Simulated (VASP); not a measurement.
# AlOs (Pm-3m) in VASP: notebook, part 2 of 2

VASP 6.6.1. The steps go on from the part before.

## 3. Relaxation of cell and atoms, PBEsol, target pressure 10 GPa, at which the enthalpy is minimised

INCAR

```
SYSTEM = AlOs
  ALGO = Normal
  EDIFF = 1E-7
  EDIFFG = -0.002
  ENCUT = 600
  GGA = PS
  IBRION = 2
  ISIF = 3
  ISMEAR = -1
  LASPH = .TRUE.
  LCHARG = .FALSE.
  LREAL = .FALSE.
  LWAVE = .FALSE.
  NELM = 80
  NSW = 100
  PREC = Accurate
  PSTRESS = 100.0
  SIGMA = 0.08
```

KPOINTS

```
k-points
0
G
  16 16 16
  0 0 0
```

POSCAR

```
AlOs
1.0
    2.9933022622      0.0000000000      0.0000000000
    0.0000000000      2.9933022622      0.0000000000
    0.0000000000      0.0000000000      2.9933022622
Al Os
1 1
Direct
    0.0000000000      0.0000000000      0.0000000000
    0.5000000000      0.5000000000      0.5000000000
```

Potentials or basis: VASP PAW PBE potentials, release 64 (Al, Os).

Launch:

```
$ cat potpaw_PBE.64/Al/POTCAR potpaw_PBE.64/Os/POTCAR > POTCAR
$ mpirun -np 1 vasp_std > vasp.out
```

OUTCAR:

```text
SYSTEM = AlOs
   EDIFF = 1E-7
   EDIFFG = -0.002
   ENCUT = 600
   GGA = PS
   IBRION = 2
   ISIF = 3
   ISMEAR = -1
   LASPH = .TRUE.
   LREAL = .FALSE.
   NELM = 80
   NSW = 100
   PREC = Accurate
   PSTRESS = 100.0

 ion  position               nearest neighbor table
   1  0.000  0.000  0.000-   2 2.59   2 2.59   2 2.59   2 2.59   2 2.59   2 2.59   2 2.59   2 2.59

   2  0.500  0.500  0.500-   1 2.59   1 2.59   1 2.59   1 2.59   1 2.59   1 2.59   1 2.59   1 2.59

  LATTYP: Found a simple cubic cell.
 ALAT       =     2.9933022622

  Lattice vectors:

 A1 = (   2.9933022622,   0.0000000000,   0.0000000000)
 A2 = (   0.0000000000,   2.9933022622,   0.0000000000)
 A3 = (   0.0000000000,   0.0000000000,   2.9933022622)

Analysis of symmetry for initial positions (statically):
=====================================================================
 Subroutine PRICEL returns:
 Original cell was already a primitive cell.

 Routine SETGRP: Setting up the symmetry group for a
 simple cubic supercell.

 Subroutine GETGRP returns: Found 48 space group operations
 (whereof 48 operations were pure point group operations)
 out of a pool of 48 trial point group operations.

The static configuration has the point symmetry O_h .

Analysis of symmetry for dynamics (positions and initial velocities):
=====================================================================
 Subroutine PRICEL returns:
 Original cell was already a primitive cell.

 Routine SETGRP: Setting up the symmetry group for a
 simple cubic supercell.

 Subroutine GETGRP returns: Found 48 space group operations
 (whereof 48 operations were pure point group operations)
 out of a pool of 48 trial point group operations.

The dynamic configuration has the point symmetry O_h .

 Subroutine INISYM returns: Found 48 space group operations
 (whereof 48 operations are pure point group operations),
 and found     1 'primitive' translations

----------------------------------------------------------------------------------------

                                     Primitive cell

  volume of cell :      26.8196

  direct lattice vectors                    reciprocal lattice vectors
     2.993302262  0.000000000  0.000000000     0.334079192  0.000000000  0.000000000
     0.000000000  2.993302262  0.000000000     0.000000000  0.334079192  0.000000000
     0.000000000  0.000000000  2.993302262     0.000000000  0.000000000  0.334079192

  length of vectors
     2.993302262  2.993302262  2.993302262     0.334079192  0.334079192  0.334079192

  position of ions in fractional coordinates (direct lattice)
     0.000000000  0.000000000  0.000000000
     0.500000000  0.500000000  0.500000000

  ion indices of the primitive-cell ions
   primitive index   ion index
                 1           1
                 2           2

----------------------------------------------------------------------------------------

 KPOINTS: k-points

Automatic generation of k-mesh.
 Grid dimensions read from file:
 generate k-points for:   16   16   16

 Generating k-lattice:

  Cartesian coordinates                     Fractional coordinates (reciprocal lattice)
     0.020879949  0.000000000  0.000000000     0.062500000  0.000000000  0.000000000
     0.000000000  0.020879949  0.000000000     0.000000000  0.062500000  0.000000000
     0.000000000  0.000000000  0.020879949     0.000000000  0.000000000  0.062500000

  Length of vectors
     0.020879949  0.020879949  0.020879949

  Shift w.r.t. Gamma in fractional coordinates (k-lattice)
     0.000000000  0.000000000  0.000000000

 Subroutine IBZKPT returns following result:
 ===========================================

 Found    165 irreducible k-points:

 Following reciprocal coordinates:
            Coordinates               Weight
  0.000000  0.000000  0.000000      1.000000
  0.062500  0.000000  0.000000      6.000000
  0.125000  0.000000  0.000000      6.000000
  0.187500  0.000000  0.000000      6.000000
  0.250000  0.000000  0.000000      6.000000
  0.312500  0.000000  0.000000      6.000000
[... 16 lines left out ...]
  0.437500  0.125000  0.000000     24.000000
  0.500000  0.125000  0.000000     12.000000
 [... further k-points ...]
   k-points           NKPTS =    165   k-points in BZ     NKDIM =    165   number of bands    NBANDS=      9
   number of dos      NEDOS =    301   number of ions     NIONS =      2
   total plane-waves  NPLWV =  13824
   dimension x,y,z NGX =    24 NGY =   24 NGZ =   24
   dimension x,y,z NGXF=    48 NGYF=   48 NGZF=   48
   ions per type =               1   1
   NGX,Y,Z   is equivalent  to a cutoff of  13.33, 13.33, 13.33 a.u.
   NGXF,Y,Z  is equivalent  to a cutoff of  26.66, 26.66, 26.66 a.u.
 SYSTEM =  AlOs
   PREC   = accura    normal or accurate (medium, high low for compatibility)
   ISTART =      0    job   : 0-new  1-cont  2-samecut
   ICHARG =      2    charge: 1-file 2-atom 10-const
   ISPIN  =      1    spin polarized calculation?
   LNONCOLLINEAR =      F non collinear calculations
   LSORBIT =      F    spin-orbit coupling
   LASPH  =      T    aspherical Exc in radial PAW
   ENCUT  =  600.0 eV  44.10 Ry    6.64 a.u.   5.98  5.98  5.98*2*pi/ulx,y,z
   NELM   =     80;   NELMIN=  2; NELMDL= -5     # of ELM steps
   EDIFF  = 0.1E-06   stopping-criterion for ELM
   LREAL  =      F    real-space projection
   EDIFFG = -.2E-02   stopping-criterion for IOM
   NSW    =    100    number of steps for IOM
   IBRION =      2    ionic relax: 0-MD 1-quasi-New 2-CG
   NFREE  =      1    steps in history (QN), initial steepest desc. (CG)
   ISIF   =      3    stress and relaxation
   ISYM   =      2    0-nonsym 1-usesym 2-fastsym
   POTIM  = 0.5000    time-step for ionic-motion
   TEBEG  =    0.0;   TEEND  =   0.0 temperature during run
   PSTRESS=  100.0 pullay stress
   NELECT =      11.0000    total number of electrons
   NUPDOWN=      -1.0000    fix difference up-down
   EMIN   =  10.00;   EMAX   =-10.00  energy-range for DOS
   EFERMI =   0.00;   METHOD = LEGACY
   ISMEAR =    -1;   SIGMA  =   0.08  broadening in eV -4-tet -1-fermi 0-gaus
   EFERMI_NEDOS =   21; number of points for ismear=-14 and -15
   IALGO  =     38    algorithm
   IMIX   =      4    mixing-type and parameters
     AMIX     =   0.40;   BMIX     =  1.00
     AMIX_MAG =   1.60;   BMIX_MAG =  1.00
  volume/ion in A,a.u.               =      13.41        90.49
  Fermi-wavevector in a.u.,A,eV,Ry     =   1.216340  2.298550 20.129603  1.479484
  Thomas-Fermi vector in A             =   2.351698
   LORBIT       =      0    0 simple, 1 ext, 2 COOP (PROOUT), +10 PAW based schemes
   GGA     = PS    functional components
   LHFCALC =     F    Hartree Fock is set to
   AEXX    =    0.0000 exact exchange contribution
   IVDW    =     0    specifies the selected vdW correction
   LEPSILON=     F    determine dielectric tensor
   LRPA    =     F    only Hartree local field effects (RPA)
 conjugate gradient relaxation of ions
 non-spin polarized calculation
  energy-cutoff  :      600.00
  volume of cell :       26.82
 maximum number of plane-waves:       912
 NGX is ok and might be reduce to    24
   NGX = 11   NGY = 11   NGZ = 11

--------------------------------------- Ionic step        1  -------------------------------------------

 number of electron      11.0000001 magnetization

 Free energy of the ion-electron system (eV)
  ---------------------------------------------------
  ext. energy  EPLUGINS =         0.00000000
  ---------------------------------------------------
  free energy    TOTEN  =       -17.09196204 eV

  energy without entropy =      -17.06326547  energy(sigma->0) =      -17.07761376

------------------------ aborting loop because EDIFF is reached ----------------------------------------

  FORCE on cell =-STRESS in cart. coord.  units (eV):
  Direction    XX          YY          ZZ          XY          YZ          ZX
  --------------------------------------------------------------------------------------
  -------------------------------------------------------------------------------------
  Total        0.0926442      0.0926442      0.0926442     -0.0000000     -0.0000000      0.0000000
  in kB        5.5344831      5.5344831      5.5344831     -0.0000000     -0.0000000      0.0000000
  external PRESSURE =     -94.4655169 kB  Pullay stress =     100.0000000 kB
[... 25 lines left out ...]
--------------------------------------- Ionic step        2  -------------------------------------------

 number of electron      11.0000000 magnetization

 E-fermi :  10.5299     XC(G=0): -13.3299

 val. band max:       10.5055262421   @ k =   0.3750   0.3750   0.3125
 cond. band min:      10.5395469022   @ k =   0.5000   0.4375   0.1250
 fundamental gap:      0.0340206601
 Fermi energy:        10.5298671024

 k-point     1 :       0.0000    0.0000    0.0000
  band No.  band energies     occupation
      1      -1.3565      2.00000
      2       5.4999      2.00000
      3       5.4999      2.00000
      4      11.0358      0.00358
      5      11.0358      0.00358
      6      11.0358      0.00358
      7      16.6890      0.00000
      8      16.6890      0.00000
      9      16.6890      0.00000
[... 465 lines left out ...]
--------------------------------------- Ionic step        7  -------------------------------------------

 number of electron      11.0000001 magnetization

 Free energy of the ion-electron system (eV)
  ---------------------------------------------------
  ext. energy  EPLUGINS =         0.00000000
  ---------------------------------------------------
  free energy    TOTEN  =       -17.06320259 eV

  energy without entropy =      -17.03594245  energy(sigma->0) =      -17.04957252

 E-fermi :   9.4013     XC(G=0): -12.9080

 val. band max:        9.3902657656   @ k =   0.3750   0.3750   0.3125
 cond. band min:       9.4057993035   @ k =   0.5000   0.4375   0.1250
 fundamental gap:      0.0155335379
 Fermi energy:         9.4012676782

 k-point     1 :       0.0000    0.0000    0.0000
  band No.  band energies     occupation
      1      -1.8381      2.00000
      2       4.9513      2.00000
      3       4.9513      2.00000
      4       9.8409      0.00818
      5       9.8409      0.00818
      6       9.8409      0.00818
      7      15.1777      0.00000
      8      15.1777      0.00000
      9      15.1777      0.00000
[... 309 lines left out ...]
  energy  without entropy=      -17.0359424496  energy(sigma->0) =      -17.04957252

  enthalpy is  TOTEN    =       -15.4453329039 eV   P V=        1.6178696816

 reached required accuracy - stopping structural energy minimisation
```

OSZICAR:

```text
N       E                     dE             d eps       ncg     rms          rms(c)
DAV:   1     0.472445376709E+02    0.47245E+02   -0.51138E+03  2970   0.113E+03
DAV:   2    -0.147057901743E+02   -0.61950E+02   -0.59326E+02  3229   0.267E+02
[... 54 lines left out ...]
       N       E                     dE             d eps       ncg     rms          rms(c)
DAV:   1    -0.170632755328E+02    0.18394E-02   -0.14655E-03  3065   0.330E-01    0.995E-02
DAV:   2    -0.170632027359E+02    0.72797E-04   -0.34053E-04  3768   0.165E-01    0.105E-02
DAV:   3    -0.170632023056E+02    0.43030E-06   -0.50658E-06  3095   0.217E-02    0.494E-03
DAV:   4    -0.170632023851E+02   -0.79569E-07   -0.11073E-06  3270   0.728E-03    0.124E-03
DAV:   5    -0.170632025148E+02   -0.12969E-06   -0.64148E-08  1583   0.274E-03    0.949E-04
DAV:   6    -0.170632025855E+02   -0.70699E-07   -0.28738E-08  1496   0.130E-03
   7 F= -.15445333E+02 E0= -.15431703E+02  d E =-.729045E-05
```

CONTCAR:

```text
AlOs
   1.00000000000000
     2.9594979238715617   -0.0000000000000000    0.0000000000000000
    -0.0000000000000000    2.9594979238715617    0.0000000000000000
    -0.0000000000000000   -0.0000000000000000    2.9594979238715617
  Al              Os
     1     1
Direct
     0.0000000000000000    0.0000000000000000    1.0000000000000000
     0.5000000000000000    0.5000000000000000    0.5000000000000000

  0.00000000E+00  0.00000000E+00  0.00000000E+00
  0.00000000E+00  0.00000000E+00  0.00000000E+00
```

Run time: 42 s. Hardware: 1 thread of Intel Xeon 6975P-C (Granite Rapids), shared host; peak memory 0.2 GiB.

What came out:

* Free energy: -17.0632 eV
* Relaxed volume: 12.96 Å³/atom
* Relaxed cell: a = 2.959 Å, b = 2.959 Å, c = 2.959 Å, α = 90.00°, β = 90.00°, γ = 90.00°
* Space group after relaxing (to 0.1 Å): Pm-3m (No. 221)
* Energy change on relaxing (the run minimises the enthalpy): +14.4 meV/atom
* Ionic steps: 7
* Pressure after relaxing: 10.0 GPa
* Band gap on the k mesh: zero (an odd number of electrons rules out a gap without spin polarisation)

Step by step:
```
step  energy change (eV)  largest force (eV/Å)  pressure (GPa)  volume (Å³)
   1              0.0000                0.0000            0.55        26.82
   2              0.3325                0.0000           39.44        23.87
   3              0.0271                0.0000            9.70        25.95
   4              0.0285                0.0000            9.97        25.92
   5              0.0296                0.0000           10.17        25.91
   6              0.0268                0.0000            9.65        25.95
   7              0.0288                0.0000           10.01        25.92
```

Final structure:
```cif
data_structure
_symmetry_space_group_name_H-M 'P 1'
_symmetry_Int_Tables_number 1
_cell_length_a 2.9595
_cell_length_b 2.9595
_cell_length_c 2.9595
_cell_angle_alpha 90.000
_cell_angle_beta 90.000
_cell_angle_gamma 90.000
_cell_volume 25.92
loop_
_atom_site_label
_atom_site_type_symbol
_atom_site_fract_x
_atom_site_fract_y
_atom_site_fract_z
_atom_site_occupancy
Al1 Al 0.00000 0.00000 0.00000 1
Os1 Os 0.50000 0.50000 0.50000 1
```

Levels at points of the mesh, in eV from the Fermi level:
| k point | band 3 | band 4 | band 5 | band 6 | band 7 | band 8 | band 9 |
| --- | --- | --- | --- | --- | --- | --- | --- |
| (0.00, 0.00, 0.00) | -4.45 | 0.44 | 0.44 | 0.44 | 5.78 | 5.78 | 5.78 |
| (0.50, 0.00, 0.00) | -3.49 | -1.94 | -1.94 | 0.81 | 2.76 | 7.01 | 10.72 |
| (0.50, 0.50, 0.00) | -1.92 | -1.92 | -1.40 | -1.40 | 2.31 | 4.68 | 7.78 |
| (0.50, 0.50, 0.50) | -5.51 | 2.45 | 2.45 | 2.45 | 3.57 | 3.57 | 3.57 |

Caveat: the cell is relaxed towards a set pressure, so the run minimises the enthalpy, not the energy; the PAW data sets were made with another functional, which shifts forces and pressure a little; spin-orbit coupling is left out, which moves the levels of the heavy elements.
